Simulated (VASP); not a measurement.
# TiRe (P4/mmm) in VASP: further runs

The runs below take TiRe through single point, with r2SCAN.

All numbers are computed with VASP 6.6.1; they aren't measurements. Logs are shortened: lines on timing, memory, paths and dates and some standing lists are left out, and cuts for length are marked.

## 1. The cell of the first run

It takes space group P4/mmm (No. 123, tetragonal). The conventional cell has a = 3.118 Å, b = 3.118 Å, c = 2.993 Å, α = 90.00°, β = 90.00°, γ = 90.00°. Within 3.5 Å of Ti (site symmetry 4/mmm) lie 8 Re at 2.66 Å and 6 Ti at 2.99 to 3.12 Å. Re (site symmetry 4/mmm) has 8 Ti at 2.66 Å and 6 Re at 2.99 to 3.12 Å within 3.5 Å.

## 2. Single point, r2SCAN (strain +0.000 along x and y, -0.040 along z)

Contents of POSCAR:

```
TiRe
1.0
    3.1180000000      0.0000000000      0.0000000000
    0.0000000000      3.1180000000      0.0000000000
    0.0000000000      0.0000000000      2.9932800000
Ti Re
1 1
Direct
    0.5000000000      0.5000000000      0.5000000000
    0.0000000000      0.0000000000      0.0000000000
```

Contents of INCAR.step1:

```
SYSTEM = TiRe
PREC = Accurate ; ENCUT = 520
ISMEAR = 0 ; SIGMA = 0.15
LREAL = .False. ; LASPH = .True.
NELM = 60 ; NBANDS = 16
GGA = PE ; ALGO = Normal
EDIFF = 1E-4 ; LWAVE = .True.
LCHARG = .False.
```

Contents of INCAR.step2:

```
SYSTEM = TiRe
PREC = Accurate ; ENCUT = 520
EDIFF = 1E-6 ; ISMEAR = 0
SIGMA = 0.15 ; LREAL = .False.
LASPH = .True. ; NELM = 60
ALGO = Normal ; ISIF = 2
LWAVE = .False. ; LCHARG = .True.
METAGGA = R2SCAN ; LMIXTAU = .True.
LELF = .True. ; LVHAR = .True.
NBANDS = 16 ; ISTART = 1
```

Contents of KPOINTS:

```
regular mesh
0
Gamma
  16 16 16
  0 0 0
```

Potentials or basis: VASP PAW PBE potentials, release 64 (Ti_sv, Re).

Started as:

```console
cat potpaw_PBE.64/Ti_sv/POTCAR potpaw_PBE.64/Re/POTCAR > POTCAR
cp INCAR.step1 INCAR
mpirun -np 1 vasp_std > vasp.out
cp INCAR.step2 INCAR
mpirun -np 1 vasp_std > vasp.out
```

OUTCAR:

```text
SYSTEM = TiRe
   PREC = Accurate
   ENCUT = 520
   EDIFF = 1E-6
   ISMEAR = 0
   LREAL = .False.
   LASPH = .True.
   NELM = 60
   ISIF = 2
   METAGGA = R2SCAN
   ISTART = 1

 ion  position               nearest neighbor table
   1  0.500  0.500  0.500-   2 2.66   2 2.66   2 2.66   2 2.66   2 2.66   2 2.66   2 2.66   2 2.66

   2  0.000  0.000  0.000-   1 2.66   1 2.66   1 2.66   1 2.66   1 2.66   1 2.66   1 2.66   1 2.66

  LATTYP: Found a simple tetragonal cell.
 ALAT       =     3.1180000000
 C/A-ratio  =     0.9600000000

  Lattice vectors:

 A1 = (   3.1180000000,   0.0000000000,   0.0000000000)
 A2 = (   0.0000000000,   3.1180000000,   0.0000000000)
 A3 = (   0.0000000000,   0.0000000000,   2.9932800000)

Analysis of symmetry for initial positions (statically):
=====================================================================
 Subroutine PRICEL returns:
 Original cell was already a primitive cell.

 Routine SETGRP: Setting up the symmetry group for a
 simple tetragonal supercell.

 Subroutine GETGRP returns: Found 16 space group operations
 (whereof 16 operations were pure point group operations)
 out of a pool of 16 trial point group operations.

The static configuration has the point symmetry D_4h.

Analysis of symmetry for dynamics (positions and initial velocities):
=====================================================================
 Subroutine PRICEL returns:
 Original cell was already a primitive cell.

 Routine SETGRP: Setting up the symmetry group for a
 simple tetragonal supercell.

 Subroutine GETGRP returns: Found 16 space group operations
 (whereof 16 operations were pure point group operations)
 out of a pool of 16 trial point group operations.

The dynamic configuration has the point symmetry D_4h.

 Subroutine INISYM returns: Found 16 space group operations
 (whereof 16 operations are pure point group operations),
 and found     1 'primitive' translations

----------------------------------------------------------------------------------------

                                     Primitive cell

  volume of cell :      29.1004

  direct lattice vectors                    reciprocal lattice vectors
     3.118000000  0.000000000  0.000000000     0.320718409  0.000000000  0.000000000
     0.000000000  3.118000000  0.000000000     0.000000000  0.320718409  0.000000000
     0.000000000  0.000000000  2.993280000     0.000000000  0.000000000  0.334081676

  length of vectors
     3.118000000  3.118000000  2.993280000     0.320718409  0.320718409  0.334081676

  position of ions in fractional coordinates (direct lattice)
     0.500000000  0.500000000  0.500000000
     0.000000000  0.000000000  0.000000000

  ion indices of the primitive-cell ions
   primitive index   ion index
                 1           1
                 2           2

----------------------------------------------------------------------------------------

 KPOINTS: regular mesh

Automatic generation of k-mesh.
 Grid dimensions read from file:
 generate k-points for:   16   16   16

 Generating k-lattice:

  Cartesian coordinates                     Fractional coordinates (reciprocal lattice)
     0.020044901  0.000000000  0.000000000     0.062500000  0.000000000  0.000000000
     0.000000000  0.020044901  0.000000000     0.000000000  0.062500000  0.000000000
     0.000000000  0.000000000  0.020880105     0.000000000  0.000000000  0.062500000

  Length of vectors
     0.020044901  0.020044901  0.020880105

  Shift w.r.t. Gamma in fractional coordinates (k-lattice)
     0.000000000  0.000000000  0.000000000

 Subroutine IBZKPT returns following result:
 ===========================================

 Found    405 irreducible k-points:

 Following reciprocal coordinates:
            Coordinates               Weight
  0.000000  0.000000  0.000000      1.000000
  0.062500  0.000000  0.000000      4.000000
  0.125000  0.000000  0.000000      4.000000
  0.187500  0.000000  0.000000      4.000000
  0.250000  0.000000  0.000000      4.000000
  0.312500  0.000000  0.000000      4.000000
[... 16 lines left out ...]
  0.437500  0.125000  0.000000      8.000000
  0.500000  0.125000  0.000000      4.000000
 [... further k-points ...]
   k-points           NKPTS =    405   k-points in BZ     NKDIM =    405   number of bands    NBANDS=     16
   number of dos      NEDOS =    301   number of ions     NIONS =      2
   total plane-waves  NPLWV =  13824
   dimension x,y,z NGX =    24 NGY =   24 NGZ =   24
   dimension x,y,z NGXF=    48 NGYF=   48 NGZF=   48
   ions per type =               1   1
   NGX,Y,Z   is equivalent  to a cutoff of  12.80, 12.80, 13.33 a.u.
   NGXF,Y,Z  is equivalent  to a cutoff of  25.59, 25.59, 26.66 a.u.
 SYSTEM =  TiRe
   PREC   = accura    normal or accurate (medium, high low for compatibility)
   ISTART =      1    job   : 0-new  1-cont  2-samecut
   ICHARG =      0    charge: 1-file 2-atom 10-const
   ISPIN  =      1    spin polarized calculation?
   LNONCOLLINEAR =      F non collinear calculations
   LSORBIT =      F    spin-orbit coupling
   LASPH  =      T    aspherical Exc in radial PAW
   ENCUT  =  520.0 eV  38.22 Ry    6.18 a.u.   5.80  5.80  5.57*2*pi/ulx,y,z
   NELM   =     60;   NELMIN=  2; NELMDL=  0     # of ELM steps
   EDIFF  = 0.1E-05   stopping-criterion for ELM
   LREAL  =      F    real-space projection
   EDIFFG = 0.1E-04   stopping-criterion for IOM
   NSW    =      0    number of steps for IOM
   IBRION =     -1    ionic relax: 0-MD 1-quasi-New 2-CG
   NFREE  =      0    steps in history (QN), initial steepest desc. (CG)
   ISIF   =      2    stress and relaxation
   ISYM   =      2    0-nonsym 1-usesym 2-fastsym
   POTIM  = 0.5000    time-step for ionic-motion
   TEBEG  =    0.0;   TEEND  =   0.0 temperature during run
   PSTRESS=    0.0 pullay stress
   NELECT =      19.0000    total number of electrons
   NUPDOWN=      -1.0000    fix difference up-down
   EMIN   =  10.00;   EMAX   =-10.00  energy-range for DOS
   EFERMI =   0.00;   METHOD = LEGACY
   ISMEAR =     0;   SIGMA  =   0.15  broadening in eV -4-tet -1-fermi 0-gaus
   EFERMI_NEDOS =   21; number of points for ismear=-14 and -15
   IALGO  =     38    algorithm
   IMIX   =      4    mixing-type and parameters
     AMIX     =   0.40;   BMIX     =  1.00
     AMIX_MAG =   1.60;   BMIX_MAG =  1.00
  volume/ion in A,a.u.               =      14.55        98.19
  Fermi-wavevector in a.u.,A,eV,Ry     =   1.420233  2.683851 27.443780  2.017061
  Thomas-Fermi vector in A             =   2.541170
   LORBIT       =      0    0 simple, 1 ext, 2 COOP (PROOUT), +10 PAW based schemes
   METAGGA = R2SCAN    functional components
   LHFCALC =     F    Hartree Fock is set to
   AEXX    =    0.0000 exact exchange contribution
   IVDW    =     0    specifies the selected vdW correction
   LEPSILON=     F    determine dielectric tensor
   LRPA    =     F    only Hartree local field effects (RPA)
 non-spin polarized calculation
 Gauss-broadening in eV      SIGMA  =   0.15
  energy-cutoff  :      520.00
  volume of cell :       29.10
 maximum number of plane-waves:       800
 NGX is ok and might be reduce to    24
   NGX = 11   NGY = 11   NGZ = 11

 number of electron      19.0000000 magnetization

 Free energy of the ion-electron system (eV)
  ---------------------------------------------------
  ext. energy  EPLUGINS =         0.00000000
  ---------------------------------------------------
  free energy    TOTEN  =       -66.26349681 eV

  energy without entropy =      -66.24739765  energy(sigma->0) =      -66.25544723

 E-fermi :   8.5233     XC(G=0): -14.2272

 val. band max:        8.5201186999   @ k =   0.4375   0.1250   0.3125
 cond. band min:       8.5248905304   @ k =   0.4375   0.3125   0.0000
 fundamental gap:      0.0047718306
 Fermi energy:         8.5233236043

 k-point     1 :       0.0000    0.0000    0.0000
  band No.  band energies     occupation
      1     -49.7786      2.00000
      2     -24.9208      2.00000
      3     -24.9208      2.00000
      4     -24.8680      2.00000
      5       0.3199      2.00000
      6       3.9308      2.00000
[... 8 lines left out ...]
     15      13.8008      0.00000
     16      18.3783      0.00000

 k-point     2 :       0.0625    0.0000    0.0000
  band No.  band energies     occupation
      1     -49.7776      2.00000
      2     -24.9303      2.00000
      3     -24.9208      2.00000
      4     -24.8679      2.00000
      5       0.4091      2.00000
      6       3.9935      2.00000
[... 8 lines left out ...]
     15      13.6279      0.00000
     16      18.0867      0.00000

 k-point     3 :       0.1250    0.0000    0.0000
  band No.  band energies     occupation
      1     -49.7747      2.00000
      2     -24.9572      2.00000
      3     -24.9209      2.00000
      4     -24.8677      2.00000
      5       0.6708      2.00000
      6       4.1561      2.00000
[... 8 lines left out ...]
     15      13.4601      0.00000
     16      17.3276      0.00000

 k-point     4 :       0.1875    0.0000    0.0000
  band No.  band energies     occupation
      1     -49.7705      2.00000
      2     -24.9974      2.00000
      3     -24.9211      2.00000
      4     -24.8673      2.00000
      5       1.0866      2.00000
      6       4.3828      2.00000
[... 8 lines left out ...]
     15      13.1960      0.00000
     16      16.3255      0.00000

 k-point     5 :       0.2500    0.0000    0.0000
  band No.  band energies     occupation
      1     -49.7654      2.00000
      2     -25.0444      2.00000
      3     -24.9213      2.00000
      4     -24.8669      2.00000
      5       1.6245      2.00000
      6       4.6772      2.00000
[... 8 lines left out ...]
     15      12.8567      0.00000
     16      15.2739      0.00000

 k-point     6 :       0.3125    0.0000    0.0000
  band No.  band energies     occupation
      1     -49.7604      2.00000
      2     -25.0911      2.00000
      3     -24.9215      2.00000
      4     -24.8664      2.00000
      5       2.2338      2.00000
      6       5.0274      2.00000
[... 8 lines left out ...]
     15      12.4787      0.00000
     16      14.3264      0.00000

 k-point     7 :       0.3750    0.0000    0.0000
  band No.  band energies     occupation
      1     -49.7561      2.00000
      2     -25.1304      2.00000
      3     -24.9217      2.00000
      4     -24.8661      2.00000
      5       2.8366      2.00000
      6       5.3988      2.00000
[... 8 lines left out ...]
     15      12.4816      0.00000
     16      13.6379      0.00000

 k-point     8 :       0.4375    0.0000    0.0000
  band No.  band energies     occupation
      1     -49.7532      2.00000
      2     -25.1566      2.00000
      3     -24.9218      2.00000
      4     -24.8658      2.00000
      5       3.3118      2.00000
      6       5.6498      2.00000
[... 8 lines left out ...]
     15      12.3530      0.00000
     16      13.3187      0.00000

 k-point     9 :       0.5000    0.0000    0.0000
  band No.  band energies     occupation
      1     -49.7522      2.00000
      2     -25.1657      2.00000
      3     -24.9218      2.00000
      4     -24.8657      2.00000
      5       3.5002      2.00000
      6       5.6901      2.00000
[... 8 lines left out ...]
     15      12.2670      0.00000
     16      13.2492      0.00000
[... 172 lines left out ...]
 k-point    19 :       0.1875    0.1250    0.0000
  band No.  band energies     occupation
      1     -49.7672      2.00000
      2     -24.9969      2.00000
      3     -24.9520      2.00000
      4     -24.8660      2.00000
      5       1.3984      2.00000
      6       4.5638      2.00000
[... 8 lines left out ...]
     15      13.7252      0.00000
     16      17.1509      0.00000

 k-point    20 :       0.2500    0.1250    0.0000
  band No.  band energies     occupation
      1     -49.7625      2.00000
      2     -25.0410      2.00000
      3     -24.9513      2.00000
      4     -24.8649      2.00000
      5       1.9029      2.00000
      6       4.8110      2.00000
[... 8 lines left out ...]
     15      13.5232      0.00000
     16      16.0381      0.00000

 k-point    21 :       0.3125    0.1250    0.0000
  band No.  band energies     occupation
      1     -49.7578      2.00000
      2     -25.0852      2.00000
      3     -24.9503      2.00000
      4     -24.8639      2.00000
      5       2.4689      2.00000
      6       5.0857      2.00000
[... 8 lines left out ...]
     15      13.2093      0.00000
     16      14.9510      0.00000

 k-point    22 :       0.3750    0.1250    0.0000
  band No.  band energies     occupation
      1     -49.7538      2.00000
      2     -25.1226      2.00000
      3     -24.9493      2.00000
      4     -24.8629      2.00000
      5       3.0253      2.00000
      6       5.3246      2.00000
[... 8 lines left out ...]
     15      12.8258      0.00000
     16      14.0358      0.00000

 k-point    23 :       0.4375    0.1250    0.0000
  band No.  band energies     occupation
      1     -49.7511      2.00000
      2     -25.1474      2.00000
      3     -24.9486      2.00000
      4     -24.8623      2.00000
      5       3.4668      2.00000
      6       5.4331      2.00000
[... 8 lines left out ...]
     15      12.4562      0.00000
     16      13.4517      0.00000

 k-point    24 :       0.5000    0.1250    0.0000
  band No.  band energies     occupation
      1     -49.7502      2.00000
      2     -25.1561      2.00000
      3     -24.9483      2.00000
      4     -24.8621      2.00000
      5       3.6450      2.00000
      6       5.4395      2.00000
[... 8 lines left out ...]
     15      12.4028      0.00000
     16      13.2760      0.00000

 [... further k-points ...]

------------------------ aborting loop because EDIFF is reached ----------------------------------------

  FORCE on cell =-STRESS in cart. coord.  units (eV):
  Direction    XX          YY          ZZ          XY          YZ          ZX
  --------------------------------------------------------------------------------------
  -------------------------------------------------------------------------------------
  Total        0.9079246      0.9079246      2.5185295      0.0000000      0.0000000      0.0000000
  in kB       49.9874276     49.9874276    138.6621914      0.0000000      0.0000000      0.0000000
  external PRESSURE =      79.5456822 kB  Pullay stress =       0.0000000 kB

 VOLUME and BASIS-vectors are now :
 -----------------------------------------------------------------------------
  energy-cutoff  :      520.00
  volume of cell :       29.10
      direct lattice vectors                 reciprocal lattice vectors
     3.118000000  0.000000000  0.000000000     0.320718409  0.000000000  0.000000000
     0.000000000  3.118000000  0.000000000     0.000000000  0.320718409  0.000000000
     0.000000000  0.000000000  2.993280000     0.000000000  0.000000000  0.334081676

 POSITION                                       TOTAL-FORCE (eV/Angst)
 -----------------------------------------------------------------------------------
      1.55900      1.55900      1.49664         0.000000      0.000000      0.000000
      0.00000      0.00000      0.00000         0.000000      0.000000      0.000000
 -----------------------------------------------------------------------------------
    total drift:                                0.000000      0.000000     -0.000000

  FREE ENERGIE OF THE ION-ELECTRON SYSTEM (eV)
  ---------------------------------------------------
  free  energy   TOTEN  =       -66.2634968119 eV

  energy  without entropy=      -66.2473976473  energy(sigma->0) =      -66.25544723
```

It took 5.8 min on 1 thread of AMD EPYC 9R45 (Zen 5), shared host; peak memory 0.29 GiB.

Results:

```
Free energy            : -66.2635 eV
Pressure               : 8.0 GPa
Band gap on the k mesh : zero (an odd number of electrons rules out a gap without spin polarisation)
```

Stress tensor (GPa, compression positive):
```
 5.00  0.00  0.00
 0.00  5.00  0.00
 0.00  0.00 13.87
```

Caveat: the cell differs from its parent crystal (strain +0.000 along x and y, -0.040 along z); the stress differs along the axes, from 5 to 14 GPa; the PAW data sets were made with another functional, which shifts forces and pressure a little; spin-orbit coupling is left out, which moves the levels of the heavy elements.

(Continued in part 2 of 2.)
